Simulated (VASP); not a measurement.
# BePd under changes of volume

One of the cells (11.352 Å³/atom); the others are scaled copies at fixed shape and fractional positions:

```
CELL_PARAMETERS angstrom
2.83163 0.00000 0.00000
0.00000 2.83163 0.00000
0.00000 0.00000 2.83163
ATOMIC_POSITIONS crystal
Pd 0.50000 0.50000 0.50000
Be 0.00000 0.00000 0.00000
```

- Program: VASP 6.6.1
- Functional: PBE
- Potentials or basis: VASP PAW PBE potentials, release 64 (Pd, Be)
- Cutoff: 520 eV
- k mesh: 9 × 9 × 9
- Occupations: fermi-dirac, width 0.05 eV
- Spin: no spin polarisation

| volume (Å³/atom) | energy over the lowest point (meV/atom) | pressure (GPa) |
| --- | --- | --- |
| 10.462 | ? | ? |
| 10.684 | 21.17 | 11.4 |
| 10.907 | 8.43 | 6.9 |
| 11.352 | 0.00 | -0.6 |
| 11.575 | 3.13 | -3.8 |
| 11.797 | 10.51 | -6.7 |

Q: What does the run at 10.462 Å³/atom give?

A: Energy over the lowest point 40.47 meV/atom; pressure 16.4 GPa.

Worked out: A Birch-Murnaghan fit of order 3 (a polynomial in V^(-2/3)) to the other rows has its minimum at 11.31 Å³/atom with B0 = V·E''(V) = 176 GPa and B' = 4.4. It gives 40.35 meV/atom at 10.462 Å³/atom, against the run's 40.47, and -dE/dV = 16.4 GPa, against 16.4.

Energies are extrapolated to zero smearing.

Cost: 5 timed runs behind this (PBE equation of state; inputs of 2 atoms) needed 5.6 to 6.5 s of wall time each (median 5.9 s), on one MPI rank of Intel Xeon Platinum 8559C (Emerald Rapids). Launch command: `mpirun -np 1 vasp_std > vasp.out`. The hosts were shared with other jobs, which can slow a run.
